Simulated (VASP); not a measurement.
# NbSiPt (Pnma) in VASP: single point with PBEsol

Aim: the single point of NbSiPt with PBEsol.

All numbers are computed with VASP 6.6.1; they aren't measurements. Logs are shortened: lines on timing, memory, paths and dates and some standing lists are left out, and cuts for length are marked.

## (1) The cell of the first run

The structure is orthorhombic, space group Pnma (No. 62). The conventional cell has a = 6.406 Å, b = 3.814 Å, c = 7.350 Å, α = 90.00°, β = 90.00°, γ = 90.00°. Nb (site symmetry m) has 5 Si at 2.70 to 2.74 Å and 6 Pt at 2.92 to 3.01 Å and 4 Nb at 3.15 to 3.42 Å within 3.6 Å. Pt (site symmetry m) has 4 Si at 2.37 to 2.48 Å and 2 Pt at 2.87 Å and 6 Nb at 2.92 to 3.01 Å within 3.1 Å. Si (site symmetry m) has 4 Pt at 2.37 to 2.48 Å and 5 Nb at 2.70 to 2.74 Å within 3.1 Å.

## (2) Single point, PBEsol

File INCAR:

```
PREC     = Accurate       # precision mode
ENCUT    = 520            # plane-wave cutoff, eV
EDIFF    = 1E-6           # SCF threshold, eV
ISMEAR   = -1             # smearing method
SIGMA    = 0.0971         # smearing width, eV
LREAL    = False          # projectors in reciprocal space
LASPH    = True           # aspherical terms in the spheres
NELM     = 80             # most SCF steps
ALGO     = Normal         # electronic algorithm
ISIF     = 2              # what is computed and relaxed
LWAVE    = False          # write WAVECAR
LCHARG   = False          # write CHGCAR
GGA      = PS             # functional
NBANDS   = 66             # bands
```

File KPOINTS:

```
regular mesh
0
Gamma
  5 9 5
```

File POSCAR:

```
NbSiPt
1.0
    6.4057078800      0.0000000000      0.0000000000
    0.0000000000      3.8138491600      0.0000000000
    0.0000000000      0.0000000000      7.3499278100
Nb Pt Si
4 4 4
Direct
    0.0264000000      0.2500000000      0.1687000000
    0.4736000000      0.7500000000      0.6687000000
    0.5264000000      0.2500000000      0.3313000000
    0.9736000000      0.7500000000      0.8313000000
    0.1506000000      0.2500000000      0.5637000000
    0.3494000000      0.7500000000      0.0637000000
    0.6506000000      0.2500000000      0.9363000000
    0.8494000000      0.7500000000      0.4363000000
    0.7706000000      0.2500000000      0.6308000000
    0.7294000000      0.7500000000      0.1308000000
    0.2706000000      0.2500000000      0.8692000000
    0.2294000000      0.7500000000      0.3692000000
```

Potentials or basis: VASP PAW PBE potentials, release 64 (Nb_sv, Pt, Si).

Started as:

```sh
$ cat potpaw_PBE.64/Nb_sv/POTCAR potpaw_PBE.64/Pt/POTCAR potpaw_PBE.64/Si/POTCAR > POTCAR
$ mpirun -np 1 vasp_std > vasp.out
```

OUTCAR:

```text
PREC = Accurate
   ENCUT = 520
   EDIFF = 1E-6
   ISMEAR = -1
   LREAL = False
   LASPH = True
   NELM = 80
   ISIF = 2
   GGA = PS

 ion  position               nearest neighbor table
   1  0.026  0.250  0.169-  11 2.70  10 2.71  10 2.71  12 2.74  12 2.74   6 2.92   6 2.92   7 2.95
                             8 2.96   8 2.96   5 3.01
   2  0.474  0.750  0.669-  12 2.70   9 2.71   9 2.71  11 2.74  11 2.74   5 2.92   5 2.92   8 2.95
                             7 2.96   7 2.96   6 3.01
   3  0.526  0.250  0.331-   9 2.70  12 2.71  12 2.71  10 2.74  10 2.74   8 2.92   8 2.92   5 2.95
                             6 2.96   6 2.96   7 3.01
   4  0.974  0.750  0.831-  10 2.70  11 2.71  11 2.71   9 2.74   9 2.74   7 2.92   7 2.92   6 2.95
                             5 2.96   5 2.96   8 3.01
   5  0.151  0.250  0.564-  11 2.37  12 2.44  12 2.44   9 2.48   8 2.87   8 2.87   2 2.92   2 2.92
                             3 2.95   4 2.96   4 2.96   1 3.01
   6  0.349  0.750  0.064-  12 2.37  11 2.44  11 2.44  10 2.48   7 2.87   7 2.87   1 2.92   1 2.92
                             4 2.95   3 2.96   3 2.96   2 3.01
   7  0.651  0.250  0.936-   9 2.37  10 2.44  10 2.44  11 2.48   6 2.87   6 2.87   4 2.92   4 2.92
                             1 2.95   2 2.96   2 2.96   3 3.01
   8  0.849  0.750  0.436-  10 2.37   9 2.44   9 2.44  12 2.48   5 2.87   5 2.87   3 2.92   3 2.92
                             2 2.95   1 2.96   1 2.96   4 3.01
   9  0.771  0.250  0.631-   7 2.37   8 2.44   8 2.44   5 2.48   3 2.70   2 2.71   2 2.71   4 2.74
                             4 2.74
  10  0.729  0.750  0.131-   8 2.37   7 2.44   7 2.44   6 2.48   4 2.70   1 2.71   1 2.71   3 2.74
                             3 2.74
  11  0.271  0.250  0.869-   5 2.37   6 2.44   6 2.44   7 2.48   1 2.70   4 2.71   4 2.71   2 2.74
                             2 2.74
  12  0.229  0.750  0.369-   6 2.37   5 2.44   5 2.44   8 2.48   2 2.70   3 2.71   3 2.71   1 2.74
                             1 2.74

  LATTYP: Found a simple orthorhombic cell.
 ALAT       =     3.8138491600
 B/A-ratio  =     1.6795913030
 C/A-ratio  =     1.9271679350

  Lattice vectors:

 A1 = (   0.0000000000,  -3.8138491600,   0.0000000000)
 A2 = (   6.4057078800,   0.0000000000,   0.0000000000)
 A3 = (   0.0000000000,   0.0000000000,   7.3499278100)

Analysis of symmetry for initial positions (statically):
=====================================================================
 Subroutine PRICEL returns:
 Original cell was already a primitive cell.

 Routine SETGRP: Setting up the symmetry group for a
 simple orthorhombic supercell.

 Subroutine GETGRP returns: Found  8 space group operations
 (whereof  2 operations were pure point group operations)
 out of a pool of  8 trial point group operations.

The static configuration has the point symmetry S_2 .
 The point group associated with its full space group is D_2h.

Analysis of symmetry for dynamics (positions and initial velocities):
=====================================================================
 Subroutine PRICEL returns:
 Original cell was already a primitive cell.

 Routine SETGRP: Setting up the symmetry group for a
 simple orthorhombic supercell.

 Subroutine GETGRP returns: Found  8 space group operations
 (whereof  2 operations were pure point group operations)
 out of a pool of  8 trial point group operations.

The dynamic configuration has the point symmetry S_2 .
 The point group associated with its full space group is D_2h.

 Subroutine INISYM returns: Found  8 space group operations
 (whereof  2 operations are pure point group operations),
 and found     1 'primitive' translations

----------------------------------------------------------------------------------------

                                     Primitive cell

  volume of cell :     179.5617

  direct lattice vectors                    reciprocal lattice vectors
     6.405707880  0.000000000  0.000000000     0.156110772  0.000000000  0.000000000
     0.000000000  3.813849160  0.000000000     0.000000000  0.262202294  0.000000000
     0.000000000  0.000000000  7.349927810     0.000000000  0.000000000  0.136055758

  length of vectors
     6.405707880  3.813849160  7.349927810     0.156110772  0.262202294  0.136055758

[... 37 lines left out ...]
 Generating k-lattice:

  Cartesian coordinates                     Fractional coordinates (reciprocal lattice)
     0.031222154  0.000000000  0.000000000     0.200000000  0.000000000  0.000000000
     0.000000000  0.029133588  0.000000000     0.000000000  0.111111111  0.000000000
     0.000000000  0.000000000  0.027211152     0.000000000  0.000000000  0.200000000

  Length of vectors
     0.031222154  0.029133588  0.027211152

  Shift w.r.t. Gamma in fractional coordinates (k-lattice)
     0.000000000  0.000000000  0.000000000

 Subroutine IBZKPT returns following result:
 ===========================================

 Found     45 irreducible k-points:

 Following reciprocal coordinates:
            Coordinates               Weight
  0.000000  0.000000  0.000000      1.000000
  0.200000  0.000000  0.000000      2.000000
  0.400000  0.000000  0.000000      2.000000
  0.000000  0.111111  0.000000      2.000000
  0.200000  0.111111  0.000000      4.000000
  0.400000  0.111111  0.000000      4.000000
[... 16 lines left out ...]
  0.200000  0.222222  0.200000      8.000000
  0.400000  0.222222  0.200000      8.000000
 [... further k-points ...]
   k-points           NKPTS =     45   k-points in BZ     NKDIM =     45   number of bands    NBANDS=     66
   number of dos      NEDOS =    301   number of ions     NIONS =     12
   total plane-waves  NPLWV =  75264
   dimension x,y,z NGX =    48 NGY =   28 NGZ =   56
   dimension x,y,z NGXF=    96 NGYF=   56 NGZF=  112
   ions per type =               4   4   4
   NGX,Y,Z   is equivalent  to a cutoff of  12.46, 12.21, 12.67 a.u.
   NGXF,Y,Z  is equivalent  to a cutoff of  24.91, 24.41, 25.33 a.u.
 SYSTEM =  unknown system
   PREC   = accura    normal or accurate (medium, high low for compatibility)
   ISTART =      0    job   : 0-new  1-cont  2-samecut
   ICHARG =      2    charge: 1-file 2-atom 10-const
   ISPIN  =      1    spin polarized calculation?
   LNONCOLLINEAR =      F non collinear calculations
   LSORBIT =      F    spin-orbit coupling
   LASPH  =      T    aspherical Exc in radial PAW
   ENCUT  =  520.0 eV  38.22 Ry    6.18 a.u.  11.91  7.09 13.67*2*pi/ulx,y,z
   NELM   =     80;   NELMIN=  2; NELMDL= -5     # of ELM steps
   EDIFF  = 0.1E-05   stopping-criterion for ELM
   LREAL  =      F    real-space projection
   EDIFFG = 0.1E-04   stopping-criterion for IOM
   NSW    =      0    number of steps for IOM
   IBRION =     -1    ionic relax: 0-MD 1-quasi-New 2-CG
   NFREE  =      0    steps in history (QN), initial steepest desc. (CG)
   ISIF   =      2    stress and relaxation
   ISYM   =      2    0-nonsym 1-usesym 2-fastsym
   POTIM  = 0.5000    time-step for ionic-motion
   TEBEG  =    0.0;   TEEND  =   0.0 temperature during run
   PSTRESS=    0.0 pullay stress
   NELECT =     108.0000    total number of electrons
   NUPDOWN=      -1.0000    fix difference up-down
   EMIN   =  10.00;   EMAX   =-10.00  energy-range for DOS
   EFERMI =   0.00;   METHOD = LEGACY
   ISMEAR =    -1;   SIGMA  =   0.10  broadening in eV -4-tet -1-fermi 0-gaus
   EFERMI_NEDOS =   21; number of points for ismear=-14 and -15
   IALGO  =     38    algorithm
   IMIX   =      4    mixing-type and parameters
     AMIX     =   0.40;   BMIX     =  1.00
     AMIX_MAG =   1.60;   BMIX_MAG =  1.00
  volume/ion in A,a.u.               =      14.96       100.98
  Fermi-wavevector in a.u.,A,eV,Ry     =   1.381905  2.611422 25.982520  1.909661
  Thomas-Fermi vector in A             =   2.506646
   LORBIT       =      0    0 simple, 1 ext, 2 COOP (PROOUT), +10 PAW based schemes
   GGA     = PS    functional components
   LHFCALC =     F    Hartree Fock is set to
   AEXX    =    0.0000 exact exchange contribution
   IVDW    =     0    specifies the selected vdW correction
   LEPSILON=     F    determine dielectric tensor
   LRPA    =     F    only Hartree local field effects (RPA)
 non-spin polarized calculation
  energy-cutoff  :      520.00
  volume of cell :      179.56
 maximum number of plane-waves:      4862
 NGX is ok and might be reduce to    48
   NGX = 23   NGY = 15   NGZ = 27

 number of electron     107.9999994 magnetization

 Free energy of the ion-electron system (eV)
  ---------------------------------------------------
  ext. energy  EPLUGINS =         0.00000000
  ---------------------------------------------------
  free energy    TOTEN  =      -105.16147718 eV

  energy without entropy =     -104.94823383  energy(sigma->0) =     -105.05485550

 E-fermi :  12.2158     XC(G=0): -12.7957

 val. band max:       12.1946963599   @ k =   0.2000   0.4444   0.4000
 cond. band min:      12.2162833384   @ k =   0.4000   0.4444   0.0000
 fundamental gap:      0.0215869784
 Fermi energy:        12.2157773346

 k-point     1 :       0.0000    0.0000    0.0000
  band No.  band energies     occupation
      1     -43.0576      2.00000
      2     -43.0447      2.00000
      3     -43.0229      2.00000
      4     -43.0106      2.00000
      5     -19.2652      2.00000
      6     -19.2615      2.00000
[... 1645 lines left out ...]
     65      15.2178      0.00000
     66      15.4149      0.00000

 [... further k-points ...]

------------------------ aborting loop because EDIFF is reached ----------------------------------------

  FORCE on cell =-STRESS in cart. coord.  units (eV):
  Direction    XX          YY          ZZ          XY          YZ          ZX
  --------------------------------------------------------------------------------------
  -------------------------------------------------------------------------------------
  Total       -0.3310214     -0.0213494      0.7247847      0.0000000      0.0000000      0.0000000
  in kB       -2.9536085     -0.1904943      6.4670454      0.0000000      0.0000000      0.0000000
  external PRESSURE =       1.1076475 kB  Pullay stress =       0.0000000 kB

 VOLUME and BASIS-vectors are now :
 -----------------------------------------------------------------------------
  energy-cutoff  :      520.00
  volume of cell :      179.56
      direct lattice vectors                 reciprocal lattice vectors
     6.405707880  0.000000000  0.000000000     0.156110772  0.000000000  0.000000000
     0.000000000  3.813849160  0.000000000     0.000000000  0.262202294  0.000000000
     0.000000000  0.000000000  7.349927810     0.000000000  0.000000000  0.136055758

 POSITION                                       TOTAL-FORCE (eV/Angst)
 -----------------------------------------------------------------------------------
      0.16911      0.95346      1.23993         0.059515      0.000000     -0.429698
      3.03374      2.86039      4.91490        -0.059515     -0.000000     -0.429698
      3.37196      0.95346      2.43503         0.059515      0.000000      0.429698
      6.23660      2.86039      6.10999        -0.059515      0.000000      0.429698
      0.96470      0.95346      4.14315         0.180062     -0.000000     -0.144632
      2.23815      2.86039      0.46819        -0.180062      0.000000     -0.144632
      4.16755      0.95346      6.88174         0.180062      0.000000      0.144632
      5.44101      2.86039      3.20677        -0.180062      0.000000      0.144632
      4.93624      0.95346      4.63633        -0.231035     -0.000000     -0.474937
      4.67232      2.86039      0.96137         0.231035      0.000000     -0.474937
      1.73338      0.95346      6.38856        -0.231035      0.000000      0.474937
      1.46947      2.86039      2.71359         0.231035     -0.000000      0.474937
 -----------------------------------------------------------------------------------
    total drift:                                0.000000      0.000000     -0.000000

  FREE ENERGIE OF THE ION-ELECTRON SYSTEM (eV)
  ---------------------------------------------------
  free  energy   TOTEN  =      -105.1614771769 eV

  energy  without entropy=     -104.9482338277  energy(sigma->0) =     -105.05485550
```

Wall time 7.5 min (1 thread of Intel Xeon Platinum 8488C (Sapphire Rapids), shared host); peak memory 0.53 GiB.

Results:

| Quantity | Value |
| --- | --- |
| Free energy | -105.1615 eV |
| Pressure | 0.1 GPa |
| Largest force | 0.528 eV/Å |
| Band gap on the k mesh | zero (bands 54 and 55 overlap by 0.48 eV) |

Forces on the atoms (eV/Å):
```
Nb   0.060  0.000 -0.430
Nb  -0.060  0.000 -0.430
Nb   0.060  0.000  0.430
Nb  -0.060  0.000  0.430
Pt   0.180  0.000 -0.145
Pt  -0.180  0.000 -0.145
Pt   0.180  0.000  0.145
Pt  -0.180  0.000  0.145
Si  -0.231  0.000 -0.475
Si   0.231  0.000 -0.475
Si  -0.231  0.000  0.475
Si   0.231  0.000  0.475
```

Stress tensor (GPa, compression positive):
```
-0.30  0.00  0.00
 0.00 -0.02  0.00
 0.00  0.00  0.65
```

Caveat: the PAW data sets were made with another functional, which shifts forces and pressure a little; spin-orbit coupling is left out, which moves the levels of the heavy elements.

The gap in the log of VASP goes by the Fermi energy; the results here count the filled bands.